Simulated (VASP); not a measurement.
# CdIn (P-6m2) in VASP: a series of runs

CdIn is run at these levels: PBEsol; tasks: single point, relaxation of cell and atoms.

Everything below comes from runs of VASP 6.6.1. Logs are shortened: lines on timing, memory, paths and dates and some standing lists are left out, and cuts for length are marked.

### Step 1. The cell of the first run

It takes space group P-6m2 (No. 187, hexagonal). The conventional cell has a = 3.217 Å, b = 3.217 Å, c = 5.283 Å, α = 90.00°, β = 90.00°, γ = 120.00°. Cd (site symmetry -6m2) has 6 Cd at 3.22 Å and 6 In at 3.23 Å within 4.2 Å. In (site symmetry -6m2) has 6 In at 3.22 Å and 6 Cd at 3.23 Å within 4.2 Å.

### Step 2. Single point, PBEsol

INCAR

```
SYSTEM = CdIn
  PREC = Accurate
  ENCUT = 520
  EDIFF = 1E-7
  ISMEAR = 0
  SIGMA = 0.1
  LREAL = .False.
  LASPH = .True.
  NELM = 100
  ALGO = Normal
  ISIF = 2
  LWAVE = .False.
  LCHARG = .True.
  GGA = PS
  LELF = .True.
  LVHAR = .True.
  NBANDS = 20
```

KPOINTS

```
regular mesh
0
Gamma
  15 15 8
  0 0 0
```

POSCAR

```
CdIn
1.0
    3.2173192903      0.0000000000      0.0000000000
   -1.6086596452      2.7862802374      0.0000000000
    0.0000000000      0.0000000000      5.2825887618
Cd In
1 1
Direct
    0.0000000000      0.0000000000      0.5000000000
    0.6666666667      0.3333333333      0.0000000000
```

Potentials or basis: VASP PAW PBE potentials, release 64 (Cd, In_d).

The run is started by

```sh
> cat potpaw_PBE.64/Cd/POTCAR potpaw_PBE.64/In_d/POTCAR > POTCAR
> mpirun -np 1 vasp_std > vasp.out
```

OUTCAR:

```text
SYSTEM = CdIn
   PREC = Accurate
   ENCUT = 520
   EDIFF = 1E-7
   ISMEAR = 0
   LREAL = .False.
   LASPH = .True.
   NELM = 100
   ISIF = 2
   GGA = PS

 ion  position               nearest neighbor table
   1  0.000  0.000  0.500-   2 3.23   2 3.23   2 3.23   2 3.23   2 3.23   2 3.23
   2  0.667  0.333  0.000-   1 3.23   1 3.23   1 3.23   1 3.23   1 3.23   1 3.23

  LATTYP: Found a hexagonal cell.
 ALAT       =     3.2173192903
 C/A-ratio  =     1.6419224470

  Lattice vectors:

 A1 = (   3.2173192903,   0.0000000000,   0.0000000000)
 A2 = (  -1.6086596452,   2.7862802374,   0.0000000000)
 A3 = (   0.0000000000,   0.0000000000,   5.2825887618)

Analysis of symmetry for initial positions (statically):
=====================================================================
 Subroutine PRICEL returns:
 Original cell was already a primitive cell.

 Routine SETGRP: Setting up the symmetry group for a
 hexagonal supercell.

 Subroutine GETGRP returns: Found 12 space group operations
 (whereof 12 operations were pure point group operations)
 out of a pool of 24 trial point group operations.

The static configuration has the point symmetry D_3h.

Analysis of symmetry for dynamics (positions and initial velocities):
=====================================================================
 Subroutine PRICEL returns:
 Original cell was already a primitive cell.

 Routine SETGRP: Setting up the symmetry group for a
 hexagonal supercell.

 Subroutine GETGRP returns: Found 12 space group operations
 (whereof 12 operations were pure point group operations)
 out of a pool of 24 trial point group operations.

The dynamic configuration has the point symmetry D_3h.

 Subroutine INISYM returns: Found 12 space group operations
 (whereof 12 operations are pure point group operations),
 and found     1 'primitive' translations

----------------------------------------------------------------------------------------

                                     Primitive cell

  volume of cell :      47.3550

  direct lattice vectors                    reciprocal lattice vectors
     3.217319290  0.000000000  0.000000000     0.310817768  0.179450722  0.000000000
    -1.608659645  2.786280237  0.000000000     0.000000000  0.358901444  0.000000000
     0.000000000  0.000000000  5.282588762     0.000000000  0.000000000  0.189301126

  length of vectors
     3.217319290  3.217319290  5.282588762     0.358901444  0.358901444  0.189301126

  position of ions in fractional coordinates (direct lattice)
     0.000000000  0.000000000  0.500000000
     0.666666667  0.333333333  0.000000000

  ion indices of the primitive-cell ions
   primitive index   ion index
                 1           1
                 2           2

----------------------------------------------------------------------------------------

 KPOINTS: regular mesh

Automatic generation of k-mesh.
 Grid dimensions read from file:
 generate k-points for:   15   15    8

 Generating k-lattice:

  Cartesian coordinates                     Fractional coordinates (reciprocal lattice)
     0.020721185  0.011963381  0.000000000     0.066666667  0.000000000  0.000000000
     0.000000000  0.023926763  0.000000000     0.000000000  0.066666667  0.000000000
     0.000000000  0.000000000  0.023662641     0.000000000  0.000000000  0.125000000

  Length of vectors
     0.023926763  0.023926763  0.023662641

  Shift w.r.t. Gamma in fractional coordinates (k-lattice)
     0.000000000  0.000000000  0.000000000

 Subroutine IBZKPT returns following result:
 ===========================================

 Found    135 irreducible k-points:

 Following reciprocal coordinates:
            Coordinates               Weight
  0.000000  0.000000  0.000000      1.000000
  0.066667  0.000000  0.000000      6.000000
  0.133333  0.000000  0.000000      6.000000
  0.200000  0.000000  0.000000      6.000000
  0.266667  0.000000  0.000000      6.000000
  0.333333  0.000000  0.000000      6.000000
[... 16 lines left out ...]
  0.333333  0.200000  0.000000     12.000000
  0.400000  0.200000  0.000000      6.000000
 [... further k-points ...]
   k-points           NKPTS =    135   k-points in BZ     NKDIM =    135   number of bands    NBANDS=     20
   number of dos      NEDOS =    301   number of ions     NIONS =      2
   total plane-waves  NPLWV =  23040
   dimension x,y,z NGX =    24 NGY =   24 NGZ =   40
   dimension x,y,z NGXF=    48 NGYF=   48 NGZF=   80
   ions per type =               1   1
   NGX,Y,Z   is equivalent  to a cutoff of  12.40, 12.40, 12.59 a.u.
   NGXF,Y,Z  is equivalent  to a cutoff of  24.80, 24.80, 25.18 a.u.
 SYSTEM =  CdIn
   PREC   = accura    normal or accurate (medium, high low for compatibility)
   ISTART =      0    job   : 0-new  1-cont  2-samecut
   ICHARG =      2    charge: 1-file 2-atom 10-const
   ISPIN  =      1    spin polarized calculation?
   LNONCOLLINEAR =      F non collinear calculations
   LSORBIT =      F    spin-orbit coupling
   LASPH  =      T    aspherical Exc in radial PAW
   ENCUT  =  520.0 eV  38.22 Ry    6.18 a.u.   5.98  5.98  9.82*2*pi/ulx,y,z
   NELM   =    100;   NELMIN=  2; NELMDL= -5     # of ELM steps
   EDIFF  = 0.1E-06   stopping-criterion for ELM
   LREAL  =      F    real-space projection
   EDIFFG = 0.1E-05   stopping-criterion for IOM
   NSW    =      0    number of steps for IOM
   IBRION =     -1    ionic relax: 0-MD 1-quasi-New 2-CG
   NFREE  =      0    steps in history (QN), initial steepest desc. (CG)
   ISIF   =      2    stress and relaxation
   ISYM   =      2    0-nonsym 1-usesym 2-fastsym
   POTIM  = 0.5000    time-step for ionic-motion
   TEBEG  =    0.0;   TEEND  =   0.0 temperature during run
   PSTRESS=    0.0 pullay stress
   NELECT =      25.0000    total number of electrons
   NUPDOWN=      -1.0000    fix difference up-down
   EMIN   =  10.00;   EMAX   =-10.00  energy-range for DOS
   EFERMI =   0.00;   METHOD = LEGACY
   ISMEAR =     0;   SIGMA  =   0.10  broadening in eV -4-tet -1-fermi 0-gaus
   EFERMI_NEDOS =   21; number of points for ismear=-14 and -15
   IALGO  =     38    algorithm
   IMIX   =      4    mixing-type and parameters
     AMIX     =   0.40;   BMIX     =  1.00
     AMIX_MAG =   1.60;   BMIX_MAG =  1.00
  volume/ion in A,a.u.               =      23.68       159.78
  Fermi-wavevector in a.u.,A,eV,Ry     =   1.323121  2.500336 23.819030  1.750649
  Thomas-Fermi vector in A             =   2.452752
   LORBIT       =      0    0 simple, 1 ext, 2 COOP (PROOUT), +10 PAW based schemes
   GGA     = PS    functional components
   LHFCALC =     F    Hartree Fock is set to
   AEXX    =    0.0000 exact exchange contribution
   IVDW    =     0    specifies the selected vdW correction
   LEPSILON=     F    determine dielectric tensor
   LRPA    =     F    only Hartree local field effects (RPA)
 non-spin polarized calculation
 Gauss-broadening in eV      SIGMA  =   0.10
  energy-cutoff  :      520.00
  volume of cell :       47.35
 maximum number of plane-waves:      1300
 NGX is ok and might be reduce to    24
   NGX = 11   NGY = 11   NGZ = 19

 number of electron      25.0000005 magnetization

 Free energy of the ion-electron system (eV)
  ---------------------------------------------------
  ext. energy  EPLUGINS =         0.00000000
  ---------------------------------------------------
  free energy    TOTEN  =        -4.08602889 eV

  energy without entropy =       -4.08241287  energy(sigma->0) =       -4.08422088

 E-fermi :   5.4023     XC(G=0): -10.8154

 val. band max:        5.3529645585   @ k =   0.4000   0.0000   0.0000
 cond. band min:       5.4169217734   @ k =   0.2667   0.2000   0.1250
 fundamental gap:      0.0639572149
 Fermi energy:         5.4023379884

 k-point     1 :       0.0000    0.0000    0.0000
  band No.  band energies     occupation
      1      -9.3505      2.00000
      2      -9.2498      2.00000
      3      -9.2498      2.00000
      4      -9.0192      2.00000
      5      -9.0192      2.00000
      6      -4.1996      2.00000
[... 12 lines left out ...]
     19      17.9155      0.00000
     20      18.3571      0.00000

 k-point     2 :       0.0667    0.0000    0.0000
  band No.  band energies     occupation
      1      -9.3394      2.00000
      2      -9.2539      2.00000
      3      -9.2336      2.00000
      4      -9.0307      2.00000
      5      -9.0217      2.00000
      6      -4.1335      2.00000
[... 12 lines left out ...]
     19      18.6476      0.00000
     20      18.8892      0.00000

 k-point     3 :       0.1333    0.0000    0.0000
  band No.  band energies     occupation
      1      -9.3215      2.00000
      2      -9.2525      2.00000
      3      -9.1874      2.00000
      4      -9.0631      2.00000
      5      -9.0289      2.00000
      6      -3.9683      2.00000
[... 12 lines left out ...]
     19      18.6231      0.00000
     20      18.9131      0.00000

 k-point     4 :       0.2000    0.0000    0.0000
  band No.  band energies     occupation
      1      -9.3354      2.00000
      2      -9.2120      2.00000
      3      -9.1186      2.00000
      4      -9.1101      2.00000
      5      -9.0395      2.00000
      6      -3.7921      2.00000
[... 12 lines left out ...]
     19      18.3732      0.00000
     20      18.7526      0.00000

 k-point     5 :       0.2667    0.0000    0.0000
  band No.  band energies     occupation
      1      -9.3685      2.00000
      2      -9.1630      2.00000
      3      -9.1511      2.00000
      4      -9.0517      2.00000
      5      -9.0381      2.00000
      6      -3.7575      2.00000
[... 12 lines left out ...]
     19      17.5179      0.00000
     20      18.0170      0.00000
[... 353 lines left out ...]
      6      -3.6191      2.00000
[... 12 lines left out ...]
     19      14.5318      0.00000
     20      19.2991      0.00000

 k-point    22 :       0.2667    0.2000    0.0000
  band No.  band energies     occupation
      1      -9.2845      2.00000
      2      -9.2243      2.00000
      3      -9.1397      2.00000
      4      -9.1118      2.00000
      5      -8.9426      2.00000
      6      -3.6289      2.00000
[... 12 lines left out ...]
     19      13.8384      0.00000
     20      19.4216      0.00000

 k-point    23 :       0.3333    0.2000    0.0000
  band No.  band energies     occupation
      1      -9.2919      2.00000
      2      -9.2384      2.00000
      3      -9.1279      2.00000
      4      -9.0750      2.00000
      5      -8.9528      2.00000
      6      -3.6481      2.00000
[... 12 lines left out ...]
     19      13.5099      0.00000
     20      19.2663      0.00000

 k-point    24 :       0.4000    0.2000    0.0000
  band No.  band energies     occupation
      1      -9.2953      2.00000
      2      -9.2431      2.00000
      3      -9.1339      2.00000
      4      -9.0366      2.00000
      5      -8.9714      2.00000
      6      -3.6561      2.00000
[... 12 lines left out ...]
     19      13.4087      0.00000
     20      19.2067      0.00000

 [... further k-points ...]
[... 5 lines left out ...]
  --------------------------------------------------------------------------------------
  -------------------------------------------------------------------------------------
  Total        0.0258163      0.0258163      0.0345249     -0.0000000      0.0000000      0.0000000
  in kB        0.8734530      0.8734530      1.1680931     -0.0000000      0.0000000      0.0000000
  external PRESSURE =       0.9716663 kB  Pullay stress =       0.0000000 kB

 VOLUME and BASIS-vectors are now :
 -----------------------------------------------------------------------------
  energy-cutoff  :      520.00
  volume of cell :       47.35
      direct lattice vectors                 reciprocal lattice vectors
     3.217319290  0.000000000  0.000000000     0.310817768  0.179450722  0.000000000
    -1.608659645  2.786280237  0.000000000     0.000000000  0.358901444  0.000000000
     0.000000000  0.000000000  5.282588762     0.000000000  0.000000000  0.189301126

 POSITION                                       TOTAL-FORCE (eV/Angst)
 -----------------------------------------------------------------------------------
      0.00000      0.00000      2.64129         0.000000      0.000000      0.000000
      1.60866      0.92876      0.00000        -0.000000     -0.000000      0.000000
 -----------------------------------------------------------------------------------
    total drift:                               -0.000000      0.000000      0.000000

  FREE ENERGIE OF THE ION-ELECTRON SYSTEM (eV)
  ---------------------------------------------------
  free  energy   TOTEN  =        -4.0860288878 eV

  energy  without entropy=       -4.0824128650  energy(sigma->0) =       -4.08422088
```

Run time: 38 s. Hardware: 1 thread of Intel Xeon 6975P-C (Granite Rapids), shared host; peak memory 0.26 GiB.

What came out:

```
Free energy            : -4.0860 eV
Pressure               : 0.1 GPa
Band gap on the k mesh : zero (an odd number of electrons rules out a gap without spin polarisation)
```

Levels at points of the mesh, in eV from the Fermi level:
```
           k point  band 9  band 10  band 11  band 12  band 13  band 14  band 15  band 16
(0.00, 0.00, 0.00)   -8.90    -8.54    -8.54    -3.09    -2.93    10.00    10.00    11.77
(0.00, 0.00, 0.50)   -8.55    -8.55    -8.54    -7.13     4.42     4.50    10.48    10.48
```

Caveat: the PAW data sets were made with another functional, which shifts forces and pressure a little; spin-orbit coupling is left out, which moves the levels of the heavy elements.

(Part 1 of 2 ends here.)

The gap in the log of VASP goes by the Fermi energy; the results here count the filled bands.